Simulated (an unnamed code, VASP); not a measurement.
## W in two plane-wave programs

Aim: how closely do two programs agree when they are given the same cell, functional and k mesh? Of the first pair: The structure shown is the start of the unnamed-code relaxation below; VASP solves that cell, so the two are compared at the walk's first step.

Method: plane waves, with VASP 6.6.1 beside it; PBEsol, in the unnamed code.

### 1. Set-up

The cell holds 8 atoms: 8 W. Its edges and angles: a = 3.165 Å, b = 3.165 Å, c = 27.076 Å, α = 90.0°, β = 90.0°, γ = 90.0°. It derives from W (Tungsten). As first built, before any earlier steps moved the atoms or strained the cell (in the runner's words): stoichiometric True; symmetric True. Vacuum lies along c.

### 2. The unnamed code: relaxation, PBEsol

The unnamed code runs on its PAW soft_1 files.

The two programs are compared at the cell with which this relaxation starts, whose forces are those of its first step.

File input.yaml:

```yaml
crystal:
  lattice:
    - [3.16469, 0.0, 0.0]
    - [0.0, 3.16469, 0.0]
    - [0.0, 0.0, 27.076415]
  atoms:
    - { symbol: W, position: [1.0, 1.0, 0.70453991] }
    - { symbol: W, position: [0.5, 0.5, 0.646099936] }
    - { symbol: W, position: [1.0, 1.0, 0.587659962] }
    - { symbol: W, position: [0.5, 0.5, 0.529219987] }
    - { symbol: W, position: [1.0, 1.0, 0.470780013] }
    - { symbol: W, position: [0.5, 0.5, 0.412340038] }
    - { symbol: W, position: [1.0, 1.0, 0.353900064] }
    - { symbol: W, position: [0.5, 0.5, 0.29546009] }
kpoints:
  mp_grid: { grid: [10, 10, 1] }
scf:
  occupations: { method: fermi_dirac, width: 0.05 }
  n_extra_bands: 8
hamiltonian:
  xc: pbesol
  pseudopotentials: { kind: paw, paw: { folder: soft_1 }, xc_functional: pbe }
output:
  forces: true
  write_potential: true
  volumetric_format: []
relax:
  f_tol: 0.03
  max_steps: 45
  constraints: [{ sites: [3, 4] }]
```

Started as:

```bash
$ dft run input.yaml --threads 4 --pin off --max-ram 14336MiB --backend cpu --events-out ev --progress --plain --runs-dir out
```

Numbers of over 12 decimals in the logs are rounded to 6 here.

Output:

```text
scf.n_extra_bands = 8 over 56 filled bands (N_el = 112.0): the run solves 64 bands
Engine: dft, x86_64-unknown-linux-gnu
Pseudopotentials: kind: paw
Pseudopotential: W, paw, valence charge 14, recommended cutoff 420 eV (normal), soft_1/W.paw
Functional definition: PBEsol
  exchange = pbesol_x
  correlation = pbesol_c
Crystal: 8 atoms, lattice volume = 271.177 Å³
Basis set: ecut = 420 eV, 5355 PW (Γ), exchange–correlation on 48×48×384 points (8 copies of the dense FFT grid, shifted against one another)
Bands: 64, of which v1, the nominal top of the filled ones, is band 56 counted from 1 (55 counted from 0)
Symmetry: 16 space group operations
Space group: P4/nmm (ITA 129), of the structure as read, at distance tolerance 6.5e-5 Å
k-points: 21 of 100
Non-local potential: W, projectors of the file, l = 0: 3, l = 1: 2, l = 2: 2, l = 3: 1
PAW form: soft (Blöchl's): semilocal exchange-correlation on the pseudo side does not see the compensation charge
PAW frozen core: W, regenerated for the run's functional, and the local potential with it (the file was generated under x = pbe(κ = 0.804, μ = 0.219515), c = pbe(β = 0.066725))
PAW one-centre angular grid: W, 590 points (default); XC on 64 Gauss nodes
Initial density: superposition of atomic densities (neutral atoms: chi_scale 0, normalization atom)
Initial wavefunctions: pseudopotential atomic-orbital guess
Functional: x = pbesol(κ = 0.804, μ = 0.123457), c = pbesol(β = 0.046)
SCF iter   1: F=—  HF=-82059.926951 eV  |F-HF|=—  |Δ(HF+E_count)|=         —  Δρ=5.47e-2  dr2=8.37e1  ethr=3.10e-3  ⟨swp⟩=10.0  Hψ=6750  notcnv=0
preconditioner: auto → LDOS  [metal: Δε(μ)=0.031 eV  Ē_g=4.824 eV  σ=0.050 eV  W_gap=0.15  n_scr=64 (ndim 8)  ℏωp=15.6 eV  f_vac=0.455  D(μ)=4.42/eV (n_scr^D=14)  β→1.0]
SCF iter   2: F=—  HF=-82061.805764 eV  |F-HF|=—  |Δ(HF+E_count)|=    1.88e0  Δρ=6.00e-2  dr2=1.57e2  ethr=3.10e-3  ⟨swp⟩=7.8  Hψ=4772  notcnv=0  defer=17
SCF iter   3: F=—  HF=-82054.858195 eV  |F-HF|=—  |Δ(HF+E_count)|=    6.95e0  Δρ=9.81e-3  dr2=1.41e0  ethr=3.10e-3  ⟨swp⟩=4.9  Hψ=3347  notcnv=0  defer=6
SCF iter   4: F=—  HF=-82054.809929 eV  |F-HF|=—  |Δ(HF+E_count)|=   4.83e-2  Δρ=2.26e-3  dr2=5.04e-2  ethr=1.26e-3  ⟨swp⟩=2.1  Hψ=1935  notcnv=0  defer=4
SCF iter   5: F=—  HF=-82054.808921 eV  |F-HF|=—  |Δ(HF+E_count)|=   1.01e-3  Δρ=9.99e-4  dr2=1.03e-2  ethr=4.50e-5  ⟨swp⟩=2.6  Hψ=2199  notcnv=0  defer=8
SCF iter   6: F=—  HF=-82054.809139 eV  |F-HF|=—  |Δ(HF+E_count)|=   2.19e-4  Δρ=3.99e-4  dr2=6.58e-4  ethr=9.16e-6  ⟨swp⟩=2.2  Hψ=1798  notcnv=0  defer=7
SCF iter   7: F=—  HF=-82054.809333 eV  |F-HF|=—  |Δ(HF+E_count)|=   1.93e-4  Δρ=1.48e-4  dr2=2.65e-4  ethr=5.87e-7  ⟨swp⟩=3.0  Hψ=2222  notcnv=0  defer=7
SCF iter   8: F=—  HF=-82054.809336 eV  |F-HF|=—  |Δ(HF+E_count)|=   3.36e-6  Δρ=5.26e-5  dr2=3.26e-5  ethr=2.37e-7  ⟨swp⟩=2.0  Hψ=1677  notcnv=0  defer=7
SCF iter   9: F=-82054.809341 eV  HF=-82054.809340 eV  |F-HF|=3.68e-7  |Δ(HF+E_count)|=   4.38e-6  Δρ=1.23e-5  dr2=7.35e-7  ethr=2.01e-8  ⟨swp⟩=14.2  Hψ=12411  notcnv=0
SCF 1 converged in 9 iterations: F = -82054.809341 eV  dr2 = 7.35e-7
  Residual-converged pass: ⟨swp⟩=1.0  Hψ=1429  notcnv=0  max |occ|·‖R‖ = 7.0e-9 eV (tolerance 1.0e-8 eV)  dr2=7.35e-7  dr2_onsite=3.65e-9  max |Δocc| = 2.2e-10
  greatest PAW one-centre occupation: 0.999 electrons in one spin orbital (limit 2), on the W atom at site 6 (counted from 0), in its partial waves of l = 0
relax step   1: F+E_penalty+E_count = -82054.80934084 eV  Δ(F+E_penalty+E_count) = +0.000e0 eV  max|allowed force component| = 1.947e0 eV/Å  Δτ_max = 0.0000 Å  (9 SCF iters, dr2 threshold 2.25e-5 eV, accepted)
[...]
relax step   4: F+E_penalty+E_count = -82055.23457217 eV  Δ(F+E_penalty+E_count) = -5.044e-2 eV  max|allowed force component| = 8.018e-2 eV/Å  Δτ_max = 0.0916 Å  (7 SCF iters, dr2 threshold 1.28e-5 eV, accepted)
[...]
relax step   5: F+E_penalty+E_count = -82055.23529753 eV  Δ(F+E_penalty+E_count) = -7.254e-4 eV  max|allowed force component| = 7.656e-3 eV/Å  Δτ_max = 0.0110 Å  (7 SCF iters, accepted)
NSCF: frozen V_eff on 21 k-points
the band table was solved once a step of the walk had ended and its energy, with any forces and stress, was formed, with the checks that follow a solve (6307 applications of the Hamiltonian). They found nothing against the state; the energy, forces and stress were not computed again (output.eigenvalues in the input reference)
WARN: The output density's exchange-correlation potential varies sharply where the density is thin. Do not read a vacuum level from v_tot or v_xc, or from such a field of the output density. On a cell that repeats whose density bears no net charge and no dipole along the vacuum's axis use v_es (v_loc + v_h of the components); under efield.dipole_correction with no amplitude use v_es + v_field, which holds any externa [...]
SCF converged after 7 iterations
Free energy (F): -82055.235298 eV
Harris-Foulkes:  -82055.235297 eV  (|F-HF|=4.30e-8)
Internal energy: -82055.176041 eV  (E = F + TS)
E sigma→0 (E₀):  -82055.205669 eV
Entropy (-TS):   -0.059256 eV (-7.407 meV/atom)
Fermi energy:    8.151498 eV
--- Per-component energies (eV) ---
  E_band       = -2237.187071
  E_kinetic    = 3375.233520
  E_local      = -155583.492823  (includes V_loc(G=0)·N_el)
  E_nonlocal   = -179.259235
  E_hartree    = 76656.156963
  E_xc         = -2123.784529
  E_vxc        = -1844.284247  (∫ρ·V_xc dr)
  E_paw        = -67611.075124  (= ΣΔE_a)
  E_vpaw       = -1317.731246  (= ΣTr[D̂ρ^β])
  E_aug_tail   = 0.001203  (compensation charges beyond the density's cutoff)
  E_ewald      = 63409.269122
  E_core_change = 1.774862  (= ΣΔE_core)
  E_smearing   = -0.059256  (= −TS)
  E_closure    = 0.000000  (closes the sum)
  Σ components = -82055.235298   (vs F -82055.235298, Δ=0.00e0)
--- Forces (eV/Å), atoms counted from 1 ---
  atom   1  W     -0.00000000     0.00000000     0.00690523
  atom   2  W      0.00000000     0.00000000    -0.00765619
  atom   3  W      0.00000000     0.00000000     0.00042959
  atom   4  W      0.00000000     0.00000000     0.00801299
  atom   5  W      0.00000000     0.00000000    -0.00801299
  atom   6  W      0.00000000     0.00000000    -0.00042959
  atom   7  W      0.00000000     0.00000000     0.00765619
  atom   8  W     -0.00000000     0.00000000    -0.00690523
  max |Σ_I F_I| component: 5.05e-29 eV/Å
--- Band table (eV; the first three rows and the last of 21) ---
  k-point 0: bands = [... 52 lower, 7.4197, 7.8607, 7.8607, 7.9409, 7.9539, 7.9997, 8.1989, 8.4648, ... 4 higher]
  k-point 1: bands = [... 52 lower, 7.6116, 7.6792, 7.7047, 7.9551, 8.2755, 8.2828, 8.4199, 8.6190, ... 4 higher]
  k-point 2: bands = [... 52 lower, 7.4456, 7.5156, 7.5477, 8.3060, 8.3700, 8.6927, 8.8837, 9.0271, ... 4 higher]
  k-point 20: bands = [... 52 lower, 8.0917, 8.0917, 10.0266, 10.0266, 10.1906, 10.1906, 10.3588, 10.3588, ... 4 higher]
--- Relaxed structure (5 steps of the walk, 5 accepted, 0 SCFs on fresh bases) ---
  F+E_penalty+E_count = -82055.23529753 eV   max|allowed force component| = 7.656e-3 eV/Å
  atoms:
    - { symbol: W, position: [1.0, 1.0, 0.697151] }
    - { symbol: W, position: [0.5, 0.5, 0.646043] }
    - { symbol: W, position: [1.0, 1.0, 0.586423] }
    - { symbol: W, position: [0.5, 0.5, 0.529219987] }
    - { symbol: W, position: [1.0, 1.0, 0.470780013] }
    - { symbol: W, position: [0.5, 0.5, 0.413577] }
    - { symbol: W, position: [1.0, 1.0, 0.353957] }
    - { symbol: W, position: [0.5, 0.5, 0.302849] }
```

Run time: 67 s. Hardware: 4 threads of Intel Xeon at 2.50GHz (Skylake/Cascade Lake), shared host; peak memory 0.87 GiB.

Reading the cycles: dr2 is the Hartree energy of the density residual (eV), the measure of convergence; HF is the Harris–Foulkes estimate of the energy, which meets the free energy F at convergence.

### 3. VASP: single point, PBEsol, start cell, pair 1

The same cell, functional, mesh and smearing now go to VASP, with its own data sets.

Lines of VASP's logs that name or quote its potential files are left out.

File INCAR:

```
SYSTEM = W
PREC = Accurate
ENCUT = 520
EDIFF = 1E-06
NELM = 120
ISMEAR = -1
SIGMA = 0.05
LREAL = .FALSE.
ALGO = Normal
GGA = PS
NBANDS = 32
LASPH = .TRUE.
LORBIT = 11
LWAVE = .FALSE.
LCHARG = .FALSE.
ISIF = 2
GGA_COMPAT = .FALSE.
KPAR = 2
```

File POSCAR:

```
W
1.0
    3.1646900000      0.0000000000      0.0000000000
    0.0000000000      3.1646900000      0.0000000000
    0.0000000000      0.0000000000     27.0764150000
W
8
Direct
    0.0000000000      0.0000000000      0.7045399105
    0.5000000000      0.5000000000      0.6460999361
    0.0000000000      0.0000000000      0.5876599616
    0.5000000000      0.5000000000      0.5292199872
    0.0000000000      0.0000000000      0.4707800128
    0.5000000000      0.5000000000      0.4123400384
    0.0000000000      0.0000000000      0.3539000639
    0.5000000000      0.5000000000      0.2954600895
```

File KPOINTS:

```
Automatic mesh
0
Gamma
10 10 1
0 0 0
```

The projector-augmented-wave data sets are W (PBE family, release 64).

Started as:

```bash
$ mpirun -np 2 vasp_std
```

Output:

```text
[banner, memory and clock lines left out]
running    2 mpi-ranks, on    1 nodes
 distrk:  each k-point on    1 cores,    2 groups
 distr:  one band on    1 cores,    1 groups

 POSCAR found type information on POSCAR W
 POSCAR found :  1 types and       8 ions
|                                                                             |
|               ----> ADVICE to this user running VASP <----                  |
|                                                                             |
|     You enforced a specific xc type in the INCAR file but a different       |
|     [... a line on the potential file left out ...]
|     I HOPE YOU KNOW WHAT YOU ARE DOING!                                     |
|                                                                             |

 LDA part: xc-table for (Slater+PW92), standard interpolation
 POSCAR, INCAR and KPOINTS ok, starting setup
 FFT: planning ... GRIDC
 FFT: planning ... GRID_SOFT
 FFT: planning ... GRID
 WAVECAR not read
 entering main loop
       N       E                     dE             d eps       ncg     rms          rms(c)
DAV:   1     0.229882827274E+03    0.22988E+03   -0.18609E+04  1344   0.122E+03
DAV:   2    -0.808332044464E+02   -0.31072E+03   -0.28423E+03  1800   0.283E+02
DAV:   3    -0.111032354242E+03   -0.30199E+02   -0.28684E+02  1816   0.783E+01
DAV:   4    -0.113105424789E+03   -0.20731E+01   -0.19885E+01  2184   0.178E+01
DAV:   5    -0.113221374089E+03   -0.11595E+00   -0.10742E+00  2128   0.353E+00    0.552E+01
DAV:   6    -0.125143878728E+03   -0.11923E+02   -0.12000E+02  2216   0.380E+01    0.320E+01
DAV:   7    -0.183140227812E+03   -0.57996E+02   -0.10872E+03  2496   0.121E+02    0.310E+01
DAV:   8    -0.119249668209E+03    0.63891E+02   -0.34284E+02  2272   0.786E+01    0.242E+01
DAV:   9    -0.108327533950E+03    0.10922E+02   -0.69062E+01  2256   0.384E+01    0.123E+01
DAV:  10    -0.106125027816E+03    0.22025E+01   -0.16226E+01  2304   0.134E+01    0.708E+00
DAV:  11    -0.105998520150E+03    0.12651E+00   -0.96801E-01  2152   0.376E+00    0.625E+00
DAV:  12    -0.105959666903E+03    0.38853E-01   -0.59228E-02  2232   0.922E-01    0.601E+00
DAV:  13    -0.105752376357E+03    0.20729E+00   -0.65673E-02  1792   0.807E-01    0.507E+00
DAV:  14    -0.105310412843E+03    0.44196E+00   -0.43507E-01  1864   0.186E+00    0.286E+00
[...]
DAV:  25    -0.105101765638E+03   -0.38723E-05   -0.38189E-05  2184   0.231E-02    0.129E-02
DAV:  26    -0.105101771673E+03   -0.60343E-05   -0.41671E-06  1576   0.955E-03    0.534E-03
DAV:  27    -0.105101776737E+03   -0.50639E-05   -0.33214E-06  1408   0.595E-03    0.388E-03
DAV:  28    -0.105101784046E+03   -0.73093E-05   -0.21765E-06  1328   0.626E-03    0.523E-03
DAV:  29    -0.105101786882E+03   -0.28365E-05   -0.30096E-07  1176   0.314E-03    0.186E-03
DAV:  30    -0.105101790398E+03   -0.35161E-05   -0.87579E-07  1200   0.299E-03    0.286E-03
DAV:  31    -0.105101793149E+03   -0.27505E-05   -0.25585E-07  1104   0.244E-03    0.141E-03
DAV:  32    -0.105101793991E+03   -0.84255E-06   -0.61820E-08  1088   0.121E-03
   1 F= -.10510179E+03 E0= -.10506701E+03  d E =-.695587E-01
```

Parts of OUTCAR (step 3):

```text
ion  position               nearest neighbor table
   1  0.000  0.000  0.705-   2 2.74   2 2.74   2 2.74   2 2.74   3 3.16
   2  0.500  0.500  0.646-   1 2.74   1 2.74   1 2.74   1 2.74   3 2.74   3 2.74   3 2.74   3 2.74
                             4 3.16
   3  0.000  0.000  0.588-   4 2.74   4 2.74   4 2.74   4 2.74   2 2.74   2 2.74   2 2.74   2 2.74
                             5 3.16   1 3.16
   4  0.500  0.500  0.529-   3 2.74   3 2.74   3 2.74   3 2.74   5 2.74   5 2.74   5 2.74   5 2.74
                             6 3.16   2 3.16
   5  0.000  0.000  0.471-   6 2.74   6 2.74   6 2.74   6 2.74   4 2.74   4 2.74   4 2.74   4 2.74
                             3 3.16   7 3.16
   6  0.500  0.500  0.412-   5 2.74   5 2.74   5 2.74   5 2.74   7 2.74   7 2.74   7 2.74   7 2.74
                             4 3.16   8 3.16
   7  0.000  0.000  0.354-   8 2.74   8 2.74   8 2.74   8 2.74   6 2.74   6 2.74   6 2.74   6 2.74
                             5 3.16
   8  0.500  0.500  0.295-   7 2.74   7 2.74   7 2.74   7 2.74   6 3.16

  LATTYP: Found a simple tetragonal cell.
 ALAT       =     3.1646900000
 C/A-ratio  =     8.5557874547

 Subroutine GETGRP returns: Found 16 space group operations
 (whereof  8 operations were pure point group operations)

The static configuration has the point symmetry C_4v.
 The point group associated with its full space group is D_4h.

 Found     21 irreducible k-points:

   k-points           NKPTS =     21   k-points in BZ     NKDIM =     21   number of bands    NBANDS=     32

   dimension x,y,z NGX =    24 NGY =   24 NGZ =  210
   dimension x,y,z NGXF=    48 NGYF=   48 NGZF=  420

   ENCUT  =  520.0 eV  38.22 Ry    6.18 a.u.   5.88  5.88 50.34*2*pi/ulx,y,z

   NELECT =      48.0000    total number of electrons

 k-points in reciprocal lattice and weights: Automatic mesh
   0.00000000  0.00000000  0.00000000       0.010
   0.10000000  0.00000000  0.00000000       0.040
   0.20000000  0.00000000  0.00000000       0.040
   0.30000000  0.00000000  0.00000000       0.040
   0.40000000  0.00000000  0.00000000       0.040
   0.50000000  0.00000000  0.00000000       0.020
   0.10000000  0.10000000  0.00000000       0.040
   0.20000000  0.10000000  0.00000000       0.080
   0.30000000  0.10000000  0.00000000       0.080
[...]
0.50000000  0.40000000  0.00000000       0.040
   0.50000000  0.50000000  0.00000000       0.010

 average (electrostatic) potential at core
       1 -43.9729       2 -43.9048       3 -44.0198       4 -43.9773       5 -43.9773
       6 -44.0198       7 -43.9048       8 -43.9729

 E-fermi :   1.3108

 k-point     1 :       0.0000    0.0000    0.0000
  band No.  band energies     occupation
    ...
     22       0.9309      1.99900
     23       0.9639      1.99806
     24       0.9639      1.99806
     25       1.0224      1.99378
     26       1.0287      1.99293
     27       1.5986      0.00631
     28       1.7121      0.00065
     29       1.7121      0.00065
     30       2.2547      0.00000
     31       2.5431      0.00000
    ...

 k-point     2 :       0.1000    0.0000    0.0000
  band No.  band energies     occupation
    ...
     21       0.7375      1.99998
     22       0.8059      1.99992
     23       0.9280      1.99905
     24       0.9865      1.99695
     25       1.2536      1.51707
     26       1.5411      0.01978
     27       1.5607      0.01342
     28       1.8563      0.00004
     29       1.9395      0.00001
     30       2.4978      0.00000
    ...

 k-point     3 :       0.2000    0.0000    0.0000
  band No.  band energies     occupation
    ...
     19      -0.1076      2.00000
     20       0.5105      2.00000
     21       0.5143      2.00000
     22       0.5419      2.00000
     23       0.6845      1.99999
     24       1.5664      0.01198
     25       1.6016      0.00594
     26       1.7068      0.00073
     27       1.7467      0.00033
     28       2.0050      0.00000
    ...

  Total      -13.9877354    -13.9877354    -10.7684834      0.0000000      0.0000000      0.0000000
  in kB      -82.6426963    -82.6426963    -63.6226297      0.0000000      0.0000000      0.0000000
  external PRESSURE =     -76.3026741 kB  Pullay stress =       0.0000000 kB

  energy-cutoff  :      520.00
  volume of cell :      271.18
      direct lattice vectors                 reciprocal lattice vectors
     3.164690000  0.000000000  0.000000000     0.315986716  0.000000000  0.000000000
     0.000000000  3.164690000  0.000000000     0.000000000  0.315986716  0.000000000
     0.000000000  0.000000000 27.076415000     0.000000000  0.000000000  0.036932511

 POSITION                                       TOTAL-FORCE (eV/Angst)
 -----------------------------------------------------------------------------------
      0.00000      0.00000     19.07642        -0.000000      0.000000     -2.155538
      1.58234      1.58234     17.49407        -0.000000      0.000000      1.660452
      0.00000      0.00000     15.91172        -0.000000      0.000000      0.026165
      1.58234      1.58234     14.32938         0.000000      0.000000     -0.055703
      0.00000      0.00000     12.74704         0.000000      0.000000      0.055703
      1.58234      1.58234     11.16469        -0.000000      0.000000     -0.026165
      0.00000      0.00000      9.58234        -0.000000      0.000000     -1.660452
      1.58234      1.58234      8.00000        -0.000000     -0.000000      2.155538
 -----------------------------------------------------------------------------------
    total drift:                                0.000000     -0.000000      0.000000

  FREE ENERGIE OF THE ION-ELECTRON SYSTEM (eV)
  ---------------------------------------------------
  free  energy   TOTEN  =      -105.1017939915 eV

  energy  without entropy=     -105.0322353276  energy(sigma->0) =     -105.06701466

 total charge
# of ion       s       p       d       tot
------------------------------------------
    1        0.625   0.377   4.007   5.009
    2        0.675   0.681   4.163   5.519
    3        0.670   0.707   4.176   5.553
    4        0.669   0.719   4.179   5.566
    5        0.669   0.719   4.179   5.566
    6        0.670   0.707   4.176   5.553
    7        0.675   0.681   4.163   5.519
    8        0.625   0.377   4.007   5.009
--------------------------------------------------
tot          5.278   4.966  33.049  43.293

[... 3 further parts left out ...]
```

### 4. Differences

Known differences besides the potentials themselves: the data sets hold 112 valence electrons in the unnamed code (on its PAW soft_1 files) and 48 in VASP; the cutoff is 420 eV in the unnamed code and 520 eV in VASP; the unnamed code makes its cores anew for this functional, VASP keeps those of its PBE data sets. Total energies have different zeros and are not compared.

Forces (eV/Å; atoms numbered as in POSCAR):

```
atom       unnamed x, y, z          VASP x, y, z
  W1  0.000, 0.000, -1.947  0.000, 0.000, -2.156
  W2   0.000, 0.000, 1.643   0.000, 0.000, 1.660
  W3   0.000, 0.000, 0.036   0.000, 0.000, 0.026
  W4  0.000, 0.000, -0.054  0.000, 0.000, -0.056
  W5   0.000, 0.000, 0.054   0.000, 0.000, 0.056
  W6  0.000, 0.000, -0.036  0.000, 0.000, -0.026
  W7  0.000, 0.000, -1.643  0.000, 0.000, -1.660
  W8   0.000, 0.000, 1.947   0.000, 0.000, 2.156
```

The forces differ by 60 meV/Å r.m.s., which is 7.7 % of the r.m.s. force of 0.786 eV/Å (both taken over all components). Where the cell holds vacuum, a pressure given here is an average over it and none of the material.

### 5. Further runs

Further runs change the set-up of one program: the unnamed code's method, potentials or start, or VASP's data sets, cutoff or form of LDA. The table gives that difference for each run.

```
                                                run  r.m.s. force difference (meV/Å)
                                           as above                               60
VASP with the data sets W_sv and a cutoff of 400 eV                              9.6
```

### 6. The unnamed code: relaxation, PBEsol

This run makes the geometry at which the two programs are then compared.

The structure compared here is the end of the unnamed-code relaxation.

This is the run of step 2 again, met here at its other cell.

(Continued in part 2 of 2.)

[Lines on the potential files, build, host, timing and source positions are cut from VASP's logs without a mark.]

[Logs are printed without paths, hosts, clocks, repeated set-up lines and the standing remarks that a program may print on its own settings, such as how far it seeks lower states.]

[Hosts, paths, dates, database ids (printed as entryN), source tags and the programs' standing remarks are cut or masked in the printed files.]

[VASP runs that did not converge can be left out without a line of their own.]
